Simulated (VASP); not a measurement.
# OsRh: pressure against volume, fitted and tested on a withheld row

System: OsRh, 1 Os and 1 Rh in the cell, space group R-3m. It takes the structure of a Materials Project entry for PtRh (space group 166 there), with some of its atoms replaced by other elements, volume scaled by an estimate. From the study “OsRh with LAK: from relaxation to properties”.

Method: LAK; plane waves and PAW (Os, Rh_pv); invented cell; LAK; plane waves and PAW (Os, Rh_pv); invented cell (VASP 6.6.1). Settings shared by all rows: PAW datasets (Os, Rh_pv), PAW release PBE 64, 11×11×11 k-mesh, ENCUT 400 eV, ISMEAR 1, SIGMA 0.2 eV. With an odd electron count and no spin the cell is a metal by construction. All values are for a static lattice at zero temperature.

Each row is one run; the cell is scaled evenly and the fractional positions agree within 0.0002.

Results; the value marked ? is withheld:

| volume (Å³/atom) | pressure (GPa) |
| --- | --- |
| 13.441 | 22.59 |
| 13.727 | 14.11 |
| 14.013 | 6.56 |
| 14.299 | -0.05 |
| 14.585 | ? |
| 14.871 | -11.00 |
| 15.157 | -15.56 |

**Question.** Choose a law, fit it, and give the withheld pressure (volume = 14.585 Å³/atom).

**Law.** The bulk modulus is B = −dP/d ln V, and it changes with volume, so the pressure is fitted as a parabola in u = ln(V/14.299). In symbols, P = c0 + c1 u + c2 u², with pressure in GPa.

**Fit.** Least squares on 6 rows gives c0 = -0.068409, c1 = -313.727 and c2 = 838.498.

| volume (Å³/atom) | u | computed | fit | computed − fit |
| --- | --- | --- | --- | --- |
| 13.441 | -0.06188 | 22.59 | 22.556 | 0.034 |
| 13.727 | -0.040825 | 14.11 | 14.137 | -0.027 |
| 14.013 | -0.020204 | 6.56 | 6.612 | -0.052 |
| 14.299 | 0 | -0.05 | -0.068 | 0.018 |
| 14.871 | 0.039223 | -11.00 | -11.084 | 0.084 |
| 15.157 | 0.058273 | -15.56 | -15.503 | -0.057 |

At V = 14.299, where u = 0, the slope gives B = −dP/d ln V = 314 GPa. The fit crosses zero pressure at u = -2.2e-4, V = 14.3 Å³/atom.

Shape and fractional positions are held, so this modulus can lie above that of a cell free to relax.

The printed pressures lie about 0.83 GPa under −dE/dV of the same runs, a sign of an unconverged basis, so the zero of this fit need not be the minimum of the energy.

**Prediction.** At volume = 14.585 Å³/atom, u = 0.019804, so the law predicts -5.953 GPa. The computed value is -5.81 GPa, 0.143 above the prediction (2.4 % of it). The row lies between fitted rows, so this is an interpolation. The miss is 2.8 times the rms residual of the fit, 0.050.

Measured cost of this study's runs, whether or not they are used above (VASP, SCF, OsRh, 2 atoms, k-mesh 11×11×11, cutoff 400 eV): 7 runs, 2.1 to 3.6 min each, on 1 MPI rank of Intel Xeon 6975P-C (Granite Rapids), shared host.

[Hosts, paths, dates, database ids (printed as entryN), source tags and the programs' standing remarks are cut or masked in the printed files.]

[A measured line is paired with the nearest computed mode of its activity, which favours agreement.]

[In band tables of VASP the shares of atoms and orbitals are scaled to a sum of 1 inside the atoms' spheres.]
